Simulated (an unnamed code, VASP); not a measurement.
# CrBr2 in two plane-wave programs

Aim: how closely do two programs agree when they are given the same cell, functional and k mesh? The structure shown is the end of the VASP relaxation below.

Calculated with the unnamed code; plane waves, with VASP 6.6.1 beside it; single point at PBEsol and band structure at PBEsol.

## (1) The structure

The cell holds 3 atoms: 2 Br and 1 Cr. Cell: a = 4.168 Å, b = 4.168 Å, c = 18.016 Å, α = 90.0°, β = 90.0°, γ = 52.1°. It derives from CrBr2. As first built, before any earlier steps moved the atoms (in the runner's words): kind sheets cut from a layered crystal; sheets 1. Vacuum lies along c.

As a file:

```cif
data_structure
_symmetry_space_group_name_H-M 'P 1'
_symmetry_Int_Tables_number 1
_cell_length_a 4.1684
_cell_length_b 4.1684
_cell_length_c 18.0161
_cell_angle_alpha 90.000
_cell_angle_beta 90.000
_cell_angle_gamma 52.115
_cell_volume 247.06
loop_
_atom_site_label
_atom_site_type_symbol
_atom_site_fract_x
_atom_site_fract_y
_atom_site_fract_z
_atom_site_occupancy
Br1 Br 0.52749 0.52749 0.57999 1
Br2 Br 0.27841 0.27841 0.42001 1
Cr3 Cr 0.90295 0.90295 0.50000 1
```

## (2) VASP: relaxation, PBEsol

This run makes the geometry at which the two programs are then compared.

Lines of VASP's logs that name or quote its potential files are left out.

INCAR

```
SYSTEM = CrBr2
PREC = Normal
ENCUT = 300
EDIFF = 1E-05
NELM = 120
ISMEAR = 0
SIGMA = 0.05
LREAL = .FALSE.
ALGO = Fast
GGA = PS
NBANDS = 17
ISPIN = 2
MAGMOM = 0 0 3
LMAXMIX = 4
LORBIT = 11
LWAVE = .FALSE.
LCHARG = .FALSE.
KPAR = 2
IBRION = 2
NSW = 40
ISIF = 2
EDIFFG = -0.03
POTIM = 0.4
MAXMIX = 40
IDIPOL = 3
LDIPOL = .TRUE.
DIPOL = 0.5 0.5 0.5
```

POSCAR

```
CrBr2
1.0
    4.1683699850      0.0000000000      0.0000000000
    2.5597016450      3.2898686630      0.0000000000
    0.0000000000      0.0000000000     18.0160793074
Br Cr
2 1
Direct
    0.5260881120      0.5260881120      0.5837052070
    0.2798100870      0.2798100870      0.4162947930
    0.9029490990      0.9029490990      0.5000000000
```

KPOINTS

```
Automatic mesh
0
Gamma
7 7 1
0 0 0
```

Potentials, in the order of the species: Br and Cr (PBE family, release 64).

Command:

```
$ mpirun -np 2 vasp_std
```

Numbers of over 12 decimals in the logs are rounded to 6 here.

Output:

```text
[banner, memory and clock lines left out]
running    2 mpi-ranks, on    1 nodes
 distrk:  each k-point on    1 cores,    2 groups
 distr:  one band on    1 cores,    1 groups

 POSCAR found type information on POSCAR BrCr
 POSCAR found :  2 types and       3 ions
|                                                                             |
|               ----> ADVICE to this user running VASP <----                  |
|                                                                             |
|     You enforced a specific xc type in the INCAR file but a different       |
|     [... a line on the potential file left out ...]
|     I HOPE YOU KNOW WHAT YOU ARE DOING!                                     |
|                                                                             |

 LDA part: xc-table for (Slater+PW92), standard interpolation
 POSCAR, INCAR and KPOINTS ok, starting setup
 FFT: planning ... GRIDC
 FFT: planning ... GRID_SOFT
 FFT: planning ... GRID
 WAVECAR not read
 entering main loop
       N       E                     dE             d eps       ncg     rms          rms(c)
DAV:   1     0.134692823052E+03    0.13469E+03   -0.47509E+03  1088   0.549E+02
DAV:   2     0.562954955215E+01   -0.12906E+03   -0.12183E+03  1346   0.168E+02
DAV:   3    -0.148697662188E+02   -0.20499E+02   -0.20088E+02  1576   0.733E+01
DAV:   4    -0.156514250588E+02   -0.78166E+00   -0.77978E+00  1301   0.196E+01
DAV:   5    -0.156739627158E+02   -0.22538E-01   -0.22527E-01  1549   0.288E+00    0.109E+01
RMM:   6    -0.152452940498E+02    0.42867E+00   -0.68651E+00  1105   0.221E+01    0.101E+01
RMM:   7    -0.151979053021E+02    0.47389E-01   -0.11507E+00  1116   0.884E+00    0.468E+00
RMM:   8    -0.151108445776E+02    0.87061E-01   -0.42050E-01  1130   0.321E+00    0.231E+00
RMM:   9    -0.150392384612E+02    0.71606E-01   -0.10151E-01  1150   0.213E+00    0.776E-01
RMM:  10    -0.151167733731E+02   -0.77535E-01   -0.27278E-02  1161   0.113E+00    0.516E-01
RMM:  11    -0.152294728638E+02   -0.11270E+00   -0.18981E-02  1099   0.707E-01    0.348E-01
RMM:  12    -0.153472178483E+02   -0.11774E+00   -0.40309E-02  1152   0.824E-01    0.215E-01
RMM:  13    -0.154286158131E+02   -0.81398E-01   -0.30522E-02  1143   0.635E-01    0.101E-01
RMM:  14    -0.154585236829E+02   -0.29908E-01   -0.84997E-03  1171   0.382E-01    0.798E-02
RMM:  15    -0.154631606211E+02   -0.46369E-02   -0.22697E-03  1220   0.202E-01    0.330E-02
RMM:  16    -0.154635100620E+02   -0.34944E-03   -0.29315E-04  1108   0.860E-02    0.176E-02
RMM:  17    -0.154637648096E+02   -0.25475E-03   -0.10184E-04  1015   0.560E-02    0.133E-02
RMM:  18    -0.154641033963E+02   -0.33859E-03   -0.73900E-05   975   0.393E-02    0.645E-03
RMM:  19    -0.154642430549E+02   -0.13966E-03   -0.27387E-05   861   0.246E-02    0.436E-03
RMM:  20    -0.154643177143E+02   -0.74659E-04   -0.10149E-05   786   0.212E-02    0.261E-03
RMM:  21    -0.154643631006E+02   -0.45386E-04   -0.69865E-06   755   0.144E-02    0.157E-03
RMM:  22    -0.154643904054E+02   -0.27305E-04   -0.40539E-06   711   0.123E-02    0.190E-03
RMM:  23    -0.154644059108E+02   -0.15505E-04   -0.25377E-06   681   0.103E-02    0.696E-04
RMM:  24    -0.154644106450E+02   -0.47342E-05   -0.13575E-06   634   0.865E-03
   1 F= -.15464411E+02 E0= -.15464411E+02  d E =-.154644E+02  mag=     4.0000
[... from here on, the cycles between the ionic steps are left out ...]
   2 F= -.15474863E+02 E0= -.15474863E+02  d E =-.104519E-01  mag=     4.0001
   3 F= -.15485030E+02 E0= -.15485030E+02  d E =-.206195E-01  mag=     4.0000
   4 F= -.15478489E+02 E0= -.15478489E+02  d E =-.140781E-01  mag=     3.9999
   5 F= -.15486968E+02 E0= -.15486968E+02  d E =-.225570E-01  mag=     4.0001
   6 F= -.15486972E+02 E0= -.15486972E+02  d E =-.225616E-01  mag=     4.0001
   7 F= -.15487269E+02 E0= -.15487269E+02  d E =-.296799E-03  mag=     4.0002
   8 F= -.15488049E+02 E0= -.15488049E+02  d E =-.107729E-02  mag=     4.0020
 curvature:  -4.81 expect dE=-0.684E-03 dE for cont linesearch -0.675E-03
 ZBRENT: increasing intervall
 opt :  15.4509  next Energy=   -15.489421 (dE=-0.245E-02)
 bond charge predicted
       N       E                     dE             d eps       ncg     rms          rms(c)
DAV:   1    -0.154855207656E+02    0.25384E-02   -0.90430E-01  1142   0.470E+00    0.283E-01
RMM:   2    -0.154884317282E+02   -0.29110E-02   -0.30583E-02  1134   0.141E+00    0.107E-01
RMM:   3    -0.154892069456E+02   -0.77522E-03   -0.66895E-03  1273   0.552E-01    0.124E-01
RMM:   4    -0.154892766346E+02   -0.69689E-04   -0.58766E-04  1206   0.160E-01    0.116E-01
RMM:   5    -0.154892713071E+02    0.53275E-05   -0.48040E-05   912   0.501E-02
   9 F= -.15489271E+02 E0= -.15489271E+02  d E =-.229910E-02  mag=     4.0021
 curvature:  -9.76 expect dE=-0.337E-03 dE for cont linesearch -0.305E-03
 trial: gam=-0.24160 g(F)=  0.345E-04 g(S)=  0.000E+00 ort = 0.792E-04 (trialstep = 0.433E+01)
 search vector abs. value=  0.796E-05
 reached required accuracy - stopping structural energy minimisation
```

OUTCAR, selected parts (step 2):

```text
ion  position               nearest neighbor table
   1  0.526  0.526  0.584-   3 2.55   3 2.55
   2  0.280  0.280  0.416-   3 2.55   3 2.55
   3  0.903  0.903  0.500-   2 2.55   2 2.55   1 2.55   1 2.55

  LATTYP: Found a base centered orthorhombic cell.
 ALAT       =     3.6621099994
 B/A-ratio  =     2.0450882145
 C/A-ratio  =     4.9195898840

 Subroutine GETGRP returns: Found  4 space group operations
 (whereof  2 operations were pure point group operations)

The static configuration has the point symmetry C_1h.
 The point group associated with its full space group is C_2h.

 Found     16 irreducible k-points:

   k-points           NKPTS =     16   k-points in BZ     NKDIM =     16   number of bands    NBANDS=     17

   dimension x,y,z NGX =    18 NGY =   18 NGZ =   80
   dimension x,y,z NGXF=    36 NGYF=   36 NGZF=  160

   ENCUT  =  300.0 eV  22.05 Ry    4.70 a.u.   5.89  5.89 25.44*2*pi/ulx,y,z

   NELECT =      20.0000    total number of electrons

 k-points in reciprocal lattice and weights: Automatic mesh
   0.00000000  0.00000000  0.00000000       0.020
   0.14285714 -0.00000000  0.00000000       0.082
   0.28571429 -0.00000000  0.00000000       0.082
   0.42857143  0.00000000  0.00000000       0.082
   0.14285714  0.14285714  0.00000000       0.041
   0.28571429  0.14285714  0.00000000       0.082
   0.42857143  0.14285714  0.00000000       0.082
  -0.42857143  0.14285714  0.00000000       0.082
  -0.28571429  0.14285714  0.00000000       0.082
[...]
0.42857143  0.42857143  0.00000000       0.041
  -0.42857143  0.42857143  0.00000000       0.041

 dipolmoment           0.000000      0.000000      0.000000 electrons x Angstroem

 average (electrostatic) potential at core
       1 -68.8594       2 -68.8594       3 -50.5794

 E-fermi :  -2.3775

 spin component 1
 k-point     1 :       0.0000    0.0000    0.0000
  band No.  band energies     occupation
    ...
      8      -5.1084      1.00000
      9      -4.0942      1.00000
     10      -3.6943      1.00000
     11      -3.5263      1.00000
     12      -2.5960      1.00000
     13      -1.5535      0.00000
     14       0.3394      0.00000
     15       0.9665      0.00000
     16       2.0411      0.00000
     17       2.2142      0.00000

 k-point     2 :       0.1429   -0.0000    0.0000
  band No.  band energies     occupation
    ...
      8      -5.3132      1.00000
      9      -3.7831      1.00000
     10      -3.6337      1.00000
     11      -3.3715      1.00000
     12      -2.7457      1.00000
     13      -1.9306      0.00000
     14       0.9878      0.00000
     15       1.5385      0.00000
     16       2.3198      0.00000
     17       2.4798      0.00000

 k-point     3 :       0.2857   -0.0000    0.0000
  band No.  band energies     occupation
    ...
      8      -5.5084      1.00000
      9      -3.6856      1.00000
     10      -3.5923      1.00000
     11      -3.3018      1.00000
     12      -2.7992      1.00000
     13      -2.0056      0.00000
     14       1.6842      0.00000
     15       2.0212      0.00000
     16       2.9372      0.00000
     17       3.0703      0.00000

 k-point     4 :       0.4286    0.0000    0.0000
  band No.  band energies     occupation
    ...
      8      -5.6627      1.00000
      9      -3.7708      1.00000
     10      -3.6834      1.00000
     11      -3.4437      1.00000
     12      -2.6049      1.00000
     13      -1.7058      0.00000
     14       1.3976      0.00000
     15       1.6231      0.00000
     16       3.8087      0.00000
     17       4.0719      0.00000

 k-point     5 :       0.1429    0.1429    0.0000
  band No.  band energies     occupation
    ...
      8      -5.2859      1.00000
      9      -4.0927      1.00000
     10      -3.6336      1.00000
     11      -3.2503      1.00000
     12      -2.8529      1.00000
     13      -1.5709      0.00000
     14       0.7619      0.00000
     15       1.7415      0.00000
     16       2.1538      0.00000
     17       2.4233      0.00000

 k-point     6 :       0.2857    0.1429    0.0000
  band No.  band energies     occupation
    ...
      8      -5.2973      1.00000
      9      -3.7852      1.00000
     10      -3.6059      1.00000
     11      -3.1539      1.00000
     12      -2.9377      1.00000
     13      -1.9338      0.00000
     14       1.6598      0.00000
     15       2.4906      0.00000
     16       2.5431      0.00000
     17       2.8570      0.00000

  Total       -0.6271694     -0.8672623     -0.0337192      0.1542903      0.0342184      0.0699796
  in kB       -4.0671511     -5.6241375     -0.2186669      1.0005621      0.2219037      0.4538128
  external PRESSURE =      -3.3033185 kB  Pullay stress =       0.0000000 kB

  energy-cutoff  :      300.00
  volume of cell :      247.06
      direct lattice vectors                 reciprocal lattice vectors
     4.168369985  0.000000000  0.000000000     0.239901929 -0.186657106  0.000000000
     2.559701645  3.289868663  0.000000000     0.000000000  0.303963502  0.000000000
     0.000000000  0.000000000 18.016079307     0.000000000  0.000000000  0.055505972

 POSITION                                       TOTAL-FORCE (eV/Angst)
 -----------------------------------------------------------------------------------
      3.54899      1.73537     10.44917         0.018847      0.009216     -0.002673
      1.87315      0.91592      7.56691        -0.018847     -0.009216      0.002673
      6.07511      2.97058      9.00804         0.000000      0.000000      0.000000
 -----------------------------------------------------------------------------------
    total drift:                                0.000018      0.000009      0.000011

  FREE ENERGIE OF THE ION-ELECTRON SYSTEM (eV)
  ---------------------------------------------------
  free  energy   TOTEN  =       -15.4892713071 eV

  energy  without entropy=      -15.4892713071  energy(sigma->0) =      -15.48927131

 reached required accuracy - stopping structural energy minimisation

 vacuum level on the upper side and lower side of the slab         2.384         2.384

 total charge
# of ion       s       p       d       tot
------------------------------------------
    1        1.602   3.232   0.023   4.856
    2        1.602   3.232   0.023   4.856
    3        0.296   0.335   4.261   4.892
--------------------------------------------------
tot          3.500   6.798   4.307  14.605

 magnetization (x)
# of ion       s       p       d       tot
------------------------------------------
    1        0.001  -0.035   0.011  -0.023
    2        0.001  -0.035   0.011  -0.023
    3        0.060   0.036   3.640   3.737
--------------------------------------------------
tot          0.061  -0.034   3.662   3.690

[... 6 further parts left out ...]
```

CONTCAR:

```
CrBr2
   1.00000000000000
     4.1683699850000000    0.0000000000000000    0.0000000000000000
     2.5597016450000001    3.2898686630000000    0.0000000000000000
     0.0000000000000000    0.0000000000000000   18.0160793073999983
  Br              Cr
     2     1
Direct
     0.5274906002244679    0.5274906002244679    0.5799915137546910
     0.2784075987755299    0.2784075987755299    0.4200084862453090
     0.9029490989999971    0.9029490989999971    0.5000000000000000
```

The data set Cr keeps the semicore shell frozen, which is cheaper and a little less accurate.

[end of part 1 of 2]

[Lines on the potential files, build, host, timing and source positions are cut from VASP's logs without a mark.]

[Logs are printed without paths, hosts, clocks, repeated set-up lines and the standing remarks that a program may print on its own settings, such as how far it seeks lower states.]

[Hosts, paths, dates, database ids (printed as entryN), source tags and the programs' standing remarks are cut or masked in the printed files.]
